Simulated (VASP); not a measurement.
# FeBiO3: structure and properties in VASP, part 2 of 11

Aim: relax FeBiO3 with LDA + U, compute its properties on that cell and hold them against experiment. The start is a cell from a database of measured crystal structures.

VASP 6.6.1; LDA, DFT+U (Fe d 5 eV), spin-polarised from a ferromagnetic start; plane waves and PAW (Fe, Bi_d, O).

So far: Starting point; Full relaxation (LDA + U).

### 2. Full relaxation (LDA + U) (continued)

From OUTCAR (step 2):

```text
ion  position               nearest neighbor table
   1  0.221  0.221  0.221-   6 1.94   7 1.94   5 1.94   8 2.12  10 2.12   9 2.12   3 3.07   4 3.31
                             4 3.31   4 3.31
   2  0.721  0.721  0.721-  10 1.94   8 1.94   9 1.94   7 2.12   6 2.12   5 2.12   4 3.07   3 3.31
                             3 3.31   3 3.31
   3  0.000  0.000  0.000-   9 2.31  10 2.31   8 2.31   5 2.52   6 2.52   7 2.52   1 3.07   2 3.31
                             2 3.31   2 3.31
   4  0.500  0.500  0.500-   5 2.31   6 2.31   7 2.31   9 2.52  10 2.52   8 2.52   2 3.07   1 3.31
                             1 3.31   1 3.31
   5  0.397  0.523  0.942-   1 1.94   2 2.12   4 2.31   3 2.52
   6  0.942  0.397  0.523-   1 1.94   2 2.12   4 2.31   3 2.52
   7  0.523  0.942  0.397-   1 1.94   2 2.12   4 2.31   3 2.52
   8  0.442  0.023  0.897-   2 1.94   1 2.12   3 2.31   4 2.52
   9  0.023  0.897  0.442-   2 1.94   1 2.12   3 2.31   4 2.52
  10  0.897  0.442  0.023-   2 1.94   1 2.12   3 2.31   4 2.52

  LATTYP: Found a trigonal (rhomboedric) cell.
 ALAT       =     5.6367594146
 COS(alpha) =     0.5086831894

 Subroutine GETGRP returns: Found  6 space group operations
 (whereof  3 operations were pure point group operations)

The static configuration has the point symmetry C_3 .
 The point group associated with its full space group is C_3v.

 Found     32 irreducible k-points:

   k-points           NKPTS =     32   k-points in BZ     NKDIM =     32   number of bands    NBANDS=     60

   dimension x,y,z NGX =    42 NGY =   42 NGZ =   42
   dimension x,y,z NGXF=    84 NGYF=   84 NGZF=   84

   ENCUT  =  520.0 eV  38.22 Ry    6.18 a.u.  10.48 10.48 10.48*2*pi/ulx,y,z

   NELECT =      82.0000    total number of electrons

 k-points in reciprocal lattice and weights: Automatic mesh
   0.00000000  0.00000000  0.00000000       0.005
   0.16666667 -0.00000000 -0.00000000       0.028
   0.33333333 -0.00000000 -0.00000000       0.028
   0.50000000 -0.00000000 -0.00000000       0.014
   0.16666667  0.16666667 -0.00000000       0.028
   0.33333333  0.16666667  0.00000000       0.056
   0.50000000  0.16666667 -0.00000000       0.056
  -0.33333333  0.16666667  0.00000000       0.056
  -0.16666667  0.16666667  0.00000000       0.028
[...]
-0.33333333  0.50000000  0.33333333       0.028
   0.50000000  0.50000000  0.50000000       0.005

atom =   1  type =  1  l = 2

 onsite density matrix

spin component  1

  1.0210 -0.0301  0.0000 -0.0337  0.0000
 -0.0301  1.0441  0.0000  0.0000 -0.0337
  0.0000  0.0000  0.9861  0.0000  0.0000
 -0.0337  0.0000  0.0000  1.0441  0.0301
  0.0000 -0.0337  0.0000  0.0301  1.0210

spin component  2

  0.1594 -0.0436  0.0000 -0.0713  0.0000
 -0.0436  0.2035 -0.0000  0.0000 -0.0713
  0.0000 -0.0000  0.0922  0.0000  0.0000
 -0.0713  0.0000  0.0000  0.2035  0.0436
  0.0000 -0.0713  0.0000  0.0436  0.1594

 occupancies and eigenvectors

  o =  0.0922  v =  0.0000  0.0000  0.0000  0.0000  0.0000 -0.0000 -0.0000  1.0000  0.0000 -0.0000      0.0000  0.0000  0.0000  0.0000  0.0000  0.0000  0.0000  0.0000  0.0000  0.0000
  o =  0.0950  v =  0.0000  0.0000  0.0000  0.0000  0.0000  0.1787  0.5790  0.0000 -0.1928  0.7718      0.0000  0.0000  0.0000  0.0000  0.0000  0.0000  0.0000  0.0000  0.0000  0.0000
  o =  0.0950  v =  0.0000  0.0000  0.0000  0.0000  0.0000  0.7718  0.1928  0.0000  0.5790 -0.1787      0.0000  0.0000  0.0000  0.0000  0.0000  0.0000  0.0000  0.0000  0.0000  0.0000
  o =  0.2679  v =  0.0000  0.0000  0.0000  0.0000  0.0000 -0.5772  0.1719  0.0000  0.7734  0.1979      0.0000  0.0000  0.0000  0.0000  0.0000  0.0000  0.0000  0.0000  0.0000  0.0000
  o =  0.2679  v =  0.0000  0.0000  0.0000  0.0000  0.0000  0.1979 -0.7734  0.0000  0.1719  0.5772      0.0000  0.0000  0.0000  0.0000  0.0000  0.0000  0.0000  0.0000  0.0000  0.0000
  o =  0.9860  v =  0.2376  0.5588 -0.0000 -0.2520  0.7535  0.0000  0.0000  0.0000  0.0000  0.0000      0.0000  0.0000  0.0000  0.0000  0.0000  0.0000  0.0000  0.0000  0.0000  0.0000
  o =  0.9860  v =  0.7535  0.2520 -0.0000  0.5588 -0.2376  0.0000  0.0000  0.0000  0.0000  0.0000      0.0000  0.0000  0.0000  0.0000  0.0000  0.0000  0.0000  0.0000  0.0000  0.0000
  o =  0.9861  v =  0.0000  0.0000  1.0000 -0.0000  0.0000  0.0000  0.0000  0.0000  0.0000  0.0000      0.0000  0.0000  0.0000  0.0000  0.0000  0.0000  0.0000  0.0000  0.0000  0.0000
  o =  1.0791  v = -0.5554  0.2276  0.0000  0.7566  0.2594  0.0000  0.0000  0.0000  0.0000  0.0000      0.0000  0.0000  0.0000  0.0000  0.0000  0.0000  0.0000  0.0000  0.0000  0.0000
  o =  1.0791  v =  0.2594 -0.7566 -0.0000  0.2276  0.5554  0.0000  0.0000  0.0000  0.0000  0.0000      0.0000  0.0000  0.0000  0.0000  0.0000  0.0000  0.0000  0.0000  0.0000  0.0000

atom =   2  type =  1  l = 2

 onsite density matrix

spin component  1

  1.0210  0.0301 -0.0000 -0.0337 -0.0000
  0.0301  1.0441  0.0000 -0.0000 -0.0337
 -0.0000  0.0000  0.9861 -0.0000  0.0000
 -0.0337 -0.0000 -0.0000  1.0441 -0.0301
 -0.0000 -0.0337  0.0000 -0.0301  1.0210

spin component  2

  0.1594  0.0436 -0.0000 -0.0713 -0.0000
  0.0436  0.2035 -0.0000 -0.0000 -0.0713
 -0.0000 -0.0000  0.0922 -0.0000  0.0000
 -0.0713 -0.0000 -0.0000  0.2035 -0.0436
 -0.0000 -0.0713  0.0000 -0.0436  0.1594

 occupancies and eigenvectors

  o =  0.0922  v =  0.0000  0.0000  0.0000  0.0000  0.0000  0.0000 -0.0000  1.0000 -0.0000 -0.0000      0.0000  0.0000  0.0000  0.0000  0.0000  0.0000  0.0000  0.0000  0.0000  0.0000
  o =  0.0950  v =  0.0000  0.0000  0.0000  0.0000  0.0000  0.1789 -0.5790 -0.0000 -0.1926 -0.7718      0.0000  0.0000  0.0000  0.0000  0.0000  0.0000  0.0000  0.0000  0.0000  0.0000
  o =  0.0950  v =  0.0000  0.0000  0.0000  0.0000  0.0000  0.7718 -0.1926 -0.0000  0.5790  0.1789      0.0000  0.0000  0.0000  0.0000  0.0000  0.0000  0.0000  0.0000  0.0000  0.0000
  o =  0.2679  v =  0.0000  0.0000  0.0000  0.0000  0.0000 -0.5772 -0.1717 -0.0000  0.7734 -0.1980      0.0000  0.0000  0.0000  0.0000  0.0000  0.0000  0.0000  0.0000  0.0000  0.0000
  o =  0.2679  v =  0.0000  0.0000  0.0000  0.0000  0.0000  0.1980  0.7734 -0.0000  0.1717 -0.5772      0.0000  0.0000  0.0000  0.0000  0.0000  0.0000  0.0000  0.0000  0.0000  0.0000
  o =  0.9860  v =  0.2376 -0.5588  0.0000 -0.2520 -0.7535  0.0000  0.0000  0.0000  0.0000  0.0000      0.0000  0.0000  0.0000  0.0000  0.0000  0.0000  0.0000  0.0000  0.0000  0.0000
  o =  0.9860  v =  0.7535 -0.2520  0.0000  0.5588  0.2376  0.0000  0.0000  0.0000  0.0000  0.0000      0.0000  0.0000  0.0000  0.0000  0.0000  0.0000  0.0000  0.0000  0.0000  0.0000
  o =  0.9861  v = -0.0000  0.0000  1.0000  0.0000  0.0000  0.0000  0.0000  0.0000  0.0000  0.0000      0.0000  0.0000  0.0000  0.0000  0.0000  0.0000  0.0000  0.0000  0.0000  0.0000
  o =  1.0791  v = -0.5554 -0.2275 -0.0000  0.7566 -0.2595  0.0000  0.0000  0.0000  0.0000  0.0000      0.0000  0.0000  0.0000  0.0000  0.0000  0.0000  0.0000  0.0000  0.0000  0.0000
  o =  1.0791  v =  0.2595  0.7566  0.0000  0.2275 -0.5554  0.0000  0.0000  0.0000  0.0000  0.0000      0.0000  0.0000  0.0000  0.0000  0.0000  0.0000  0.0000  0.0000  0.0000  0.0000

 average (electrostatic) potential at core
       1 -45.2998       2 -45.2998       3-104.0686       4-104.0686       5 -69.0479
       6 -69.0479       7 -69.0479       8 -69.0479       9 -69.0479      10 -69.0479

 E-fermi :   6.5679

 spin component 1
 k-point     1 :       0.0000    0.0000    0.0000
  band No.  band energies     occupation
    ...
     42       4.9020      1.00000
     43       5.0568      1.00000
     44       5.2747      1.00000
     45       6.3534      1.00000
     46       6.3534      1.00000
     47      11.5980      0.00000
     48      11.5980      0.00000
     49      12.1129      0.00000
     50      12.1361      0.00000
     51      12.4434      0.00000
    ...

 k-point     2 :       0.1667   -0.0000   -0.0000
  band No.  band energies     occupation
    ...
     42       4.9637      1.00000
     43       5.2953      1.00000
     44       5.4697      1.00000
     45       6.1902      1.00000
     46       6.2108      1.00000
     47      10.9911      0.00000
     48      11.2231      0.00000
     49      11.9962      0.00000
     50      12.0082      0.00000
     51      12.1841      0.00000
    ...

 k-point     3 :       0.3333   -0.0000   -0.0000
  band No.  band energies     occupation
    ...
     42       5.1411      1.00000
     43       5.3547      1.00000
     44       5.4545      1.00000
     45       5.8545      1.00000
     46       5.9800      1.00000
     47      10.0785      0.00000
     48      10.3861      0.00000
     49      11.4645      0.00000
     50      11.4698      0.00000
     51      12.1001      0.00000
    ...

 k-point     4 :       0.5000   -0.0000   -0.0000
  band No.  band energies     occupation
    ...
     42       4.9763      1.00000
     43       5.4373      1.00000
     44       5.4373      1.00000
     45       5.7418      1.00000
     46       5.7418      1.00000
     47       9.7544      0.00000
     48       9.7544      0.00000
     49      11.2440      0.00000
     50      11.2440      0.00000
     51      12.1500      0.00000
    ...

 k-point     5 :       0.1667    0.1667   -0.0000
  band No.  band energies     occupation
    ...
     42       4.7869      1.00000
     43       5.2493      1.00000
     44       5.6312      1.00000
     45       5.9550      1.00000
     46       6.3484      1.00000
     47      10.8079      0.00000
     48      11.3403      0.00000
     49      11.7621      0.00000
     50      11.8540      0.00000
     51      12.1502      0.00000
    ...

 k-point     6 :       0.3333    0.1667    0.0000
  band No.  band energies     occupation
    ...
     42       4.8505      1.00000
     43       5.2795      1.00000
     44       5.5337      1.00000
     45       5.8616      1.00000
     46       6.2057      1.00000
     47      10.0735      0.00000
     48      10.6999      0.00000
     49      11.2610      0.00000
     50      11.7457      0.00000
     51      11.8717      0.00000
    ...

  Total       -0.0178445     -0.0178445      0.0834590      0.0000000      0.0000000      0.0000000
  in kB       -0.2416774     -0.2416774      1.1303255      0.0000000      0.0000000      0.0000000
  external PRESSURE =       0.2156569 kB  Pullay stress =       0.0000000 kB

  energy-cutoff  :      520.00
  volume of cell :      118.30
      direct lattice vectors                 reciprocal lattice vectors
     2.750422479  1.587957158  4.514303522     0.181790254  0.104956652  0.073839371
    -2.750422479  1.587957158  4.514303522    -0.181790254  0.104956652  0.073839371
    -0.000000000 -3.175914317  4.514303522     0.000000000 -0.209913304  0.073839371

 POSITION                                       TOTAL-FORCE (eV/Angst)
 -----------------------------------------------------------------------------------
     -0.00000      0.00000      3.00369         0.000000      0.000000      0.009738
     -0.00000      0.00000      9.77514         0.000000      0.000000      0.009738
     -0.00000      0.00000     13.47975         0.000000      0.000000      0.004219
     -0.00000      0.00000      6.70829         0.000000      0.000000      0.004219
     -0.39759     -1.50643      8.42809        -0.002852     -0.005693     -0.004652
      1.50340      0.40889      8.42809         0.006357      0.000376     -0.004652
     -1.10581      1.09754      8.42809        -0.003504      0.005317     -0.004652
      1.10581     -2.07837      6.17093         0.003504      0.005317     -0.004652
     -2.35283      0.08153      6.17093         0.002852     -0.005693     -0.004652
      1.24702      1.99685      6.17093        -0.006357      0.000376     -0.004652
 -----------------------------------------------------------------------------------
    total drift:                               -0.000000     -0.000001      0.001062

  FREE ENERGIE OF THE ION-ELECTRON SYSTEM (eV)
  ---------------------------------------------------
  free  energy   TOTEN  =       -69.4035818607 eV

  energy  without entropy=      -69.4035818607  energy(sigma->0) =      -69.40358186

 reached required accuracy - stopping structural energy minimisation

 total charge
# of ion       s       p       d       tot
------------------------------------------
    1        0.405   0.603   5.902   6.910
    2        0.405   0.603   5.902   6.910
    3        1.657   0.870  10.030  12.557
    4        1.657   0.870  10.030  12.557
    5        1.558   3.436   0.000   4.993
    6        1.558   3.436   0.000   4.993
    7        1.558   3.436   0.000   4.993
    8        1.558   3.436   0.000   4.993
    9        1.558   3.436   0.000   4.993
   10        1.558   3.436   0.000   4.993
--------------------------------------------------
tot         13.468  23.561  31.866  68.895

 magnetization (x)
# of ion       s       p       d       tot
------------------------------------------
    1        0.020   0.042   4.288   4.350
    2        0.020   0.042   4.288   4.350
    3        0.005   0.013   0.001   0.019
    4        0.005   0.013   0.001   0.019
    5        0.011   0.175   0.000   0.186
    6        0.011   0.175   0.000   0.186
    7        0.011   0.175   0.000   0.186
    8        0.011   0.175   0.000   0.186
    9        0.011   0.175   0.000   0.186
   10        0.011   0.175   0.000   0.186
--------------------------------------------------
tot          0.117   1.162   8.578   9.857

[... 6 further parts left out ...]
```

CONTCAR:

```
FeBiO3
   1.00000000000000
     2.7504224786761386    1.5879571584853773    4.5143035215163936
    -2.7504224786761386    1.5879571584853773    4.5143035215163936
    -0.0000000000000000   -3.1759143168746329    4.5143035215171965
  Fe              Bi              O
     2     2     6
Direct
     0.2217903324640632    0.2217903324640632    0.2217903324640632
     0.7217903324640632    0.7217903324640632    0.7217903324640632
     0.9953359366773176    0.9953359366773176    0.9953359366773180
     0.4953359366773177    0.4953359366773177    0.4953359366773180
     0.3919363527790016    0.5364934823105378    0.9385438957690856
     0.9385438957690858    0.3919363527790021    0.5364934823105378
     0.5364934823105383    0.9385438957690857    0.3919363527790018
     0.4385438957690858    0.0364934823105381    0.8919363527790020
     0.0364934823105378    0.8919363527790017    0.4385438957690856
     0.8919363527790020    0.4385438957690859    0.0364934823105378
```

The magnetic state follows from one typed start and may not be the lowest. The gap is read on the k-mesh alone, so it is an upper bound where the band edges lie off the mesh. Direct gaps are counted within one spin. The valence top and the conduction bottom belong to opposite spins. The run keeps the 6 symmetry operations of its start, so it cannot find a distortion of lower symmetry.

The steps of the relaxation:

| step | energy less that of the first step (eV) | largest force (eV/Å) | pressure (GPa) | volume (Å³) |
| --- | --- | --- | --- | --- |
| 1 | 0.0000 | 0.4170 | -7.18 | 124.98 |
| 2 | -0.0118 | 0.9454 | 8.74 | 115.12 |
| 3 | -0.1384 | 0.3164 | 0.37 | 119.79 |
| 4 | -0.1606 | 0.2062 | -0.02 | 119.66 |
| 5 | -0.1639 | 0.1446 | -0.15 | 119.58 |
| 6 | -0.1721 | 0.0997 | -0.20 | 119.35 |
| 7 | -0.1843 | 0.1175 | -0.26 | 118.64 |
| 8 | -0.1847 | 0.1485 | -0.21 | 118.50 |
| 9 | -0.1875 | 0.0359 | 0.69 | 117.80 |
| 10 | -0.1881 | 0.0434 | 0.43 | 118.01 |
| 11 | -0.1880 | 0.0322 | -0.60 | 118.68 |
| 12 | -0.1889 | 0.0253 | -0.13 | 118.33 |
| 13 | -0.1894 | 0.0097 | 0.02 | 118.30 |

```
conventional cell, symmetrised  before   after  change
                         a (Å)   5.588   5.501  -1.6 %
                         b (Å)   5.588   5.501  -1.6 %
                         c (Å)  13.867  13.543  -2.3 %
              volume (Å³/atom)   12.50   11.83  -5.3 %
```

The atoms that moved most (Å, as changes of fractional coordinates times the final cell):

| atom | dx | dy | dz | length |
| --- | --- | --- | --- | --- |
| Bi4 | 0.000 | 0.000 | -0.063 | 0.063 |
| Bi3 | 0.000 | 0.000 | -0.063 | 0.063 |
| O10 | -0.004 | -0.056 | 0.018 | 0.059 |
| O6 | 0.004 | -0.056 | 0.018 | 0.059 |
| O8 | -0.047 | 0.032 | 0.018 | 0.059 |
| O7 | 0.047 | 0.032 | 0.018 | 0.059 |
| O9 | 0.051 | 0.024 | 0.018 | 0.059 |
| O5 | -0.051 | 0.024 | 0.018 | 0.059 |

Final coordinates:

```cif
data_structure
_symmetry_space_group_name_H-M 'P 1'
_symmetry_Int_Tables_number 1
_cell_length_a 5.5195
_cell_length_b 5.5195
_cell_length_c 5.5195
_cell_angle_alpha 59.776
_cell_angle_beta 59.776
_cell_angle_gamma 59.776
_cell_volume 118.30
loop_
_atom_site_label
_atom_site_type_symbol
_atom_site_fract_x
_atom_site_fract_y
_atom_site_fract_z
_atom_site_occupancy
Fe1 Fe 0.22179 0.22179 0.22179 1
Fe2 Fe 0.72179 0.72179 0.72179 1
Bi3 Bi 0.99534 0.99534 0.99534 1
Bi4 Bi 0.49534 0.49534 0.49534 1
O5 O 0.39194 0.53649 0.93854 1
O6 O 0.93854 0.39194 0.53649 1
O7 O 0.53649 0.93854 0.39194 1
O8 O 0.43854 0.03649 0.89194 1
O9 O 0.03649 0.89194 0.43854 1
O10 O 0.89194 0.43854 0.03649 1
```

Numbers from this step:

| Item | Value |
| --- | --- |
| electrons | 82 |
| bands | 60 |
| irreducible k-points | 32 |
| symmetry operations | 6 |
| free energy (TOTEN) | -69.4036 eV |
| Fermi energy | 6.568 eV |
| pressure | 0.02157 GPa |
| moment of the cell, from the last line of the log | 10 μB |
| metallic | no |
| valence top at k | 0, 0, 0 |
| conduction bottom at k | 0, 0, 0 |
| least direct gap on the k-mesh, within one spin | 1.949 eV |
| SCF cycles over all ionic steps | 110 |
| gap on the k-mesh | 1.413 eV |

Spin moment in the PAW sphere by atom:

```csv
atom,spin moment in the PAW sphere (μB)
Fe1,4.35
Fe2,4.35
Bi3,0.02
Bi4,0.02
O5,0.19
O6,0.19
O7,0.19
O8,0.19
O9,0.19
O10,0.19
```

It ends with a largest force of 0.010 eV/Å and a pressure of 0.02 GPa. The volume lies -5.3 % from that of the database's start, which holds the thermal and zero-point expansion of its experiment. LDA is known to overbind.

Wall times in the study that this comes from, which may hold more runs than are used here (VASP, LDA+U, spin-polarised, FeBiO3, 10 atoms, cutoff 520 eV), all on 8 MPI ranks of Intel Xeon 6975P-C (Granite Rapids), shared host:

| run | k-mesh | runs | wall time |
| --- | --- | --- | --- |
| cell relaxation | 6×6×6 | 2 | 50 s to 5.5 min each |
| SCF | 6×6×6 | 1 | 48 s |
| SCF and bands | 6×6×6 | 1 | 2.6 min |
| SCF and DOS | 9×9×9 | 1 | 2.5 min |
| finite displacements | 6×6×6 | 1 | 21 min |
| SCF and optical response | 8×8×8 | 1 | 3.3 min |
| SCF and optical response | 9×9×9 | 1 | 4.1 min |
| SCF and field gradients | 6×6×6 | 1 | 51 s |

[end of part 2 of 11]

[Lines on the potential files, build, host, timing and source positions are cut from VASP's logs without a mark.]

[Logs are printed without paths, hosts, clocks, repeated set-up lines and the standing remarks that a program may print on its own settings, such as how far it seeks lower states.]

[Hosts, paths, dates, database ids (printed as entryN), source tags and the programs' standing remarks are cut or masked in the printed files.]

[A measured line is paired with the nearest computed mode of its activity, which favours agreement.]

[In band tables of VASP the shares of atoms and orbitals are scaled to a sum of 1 inside the atoms' spheres.]
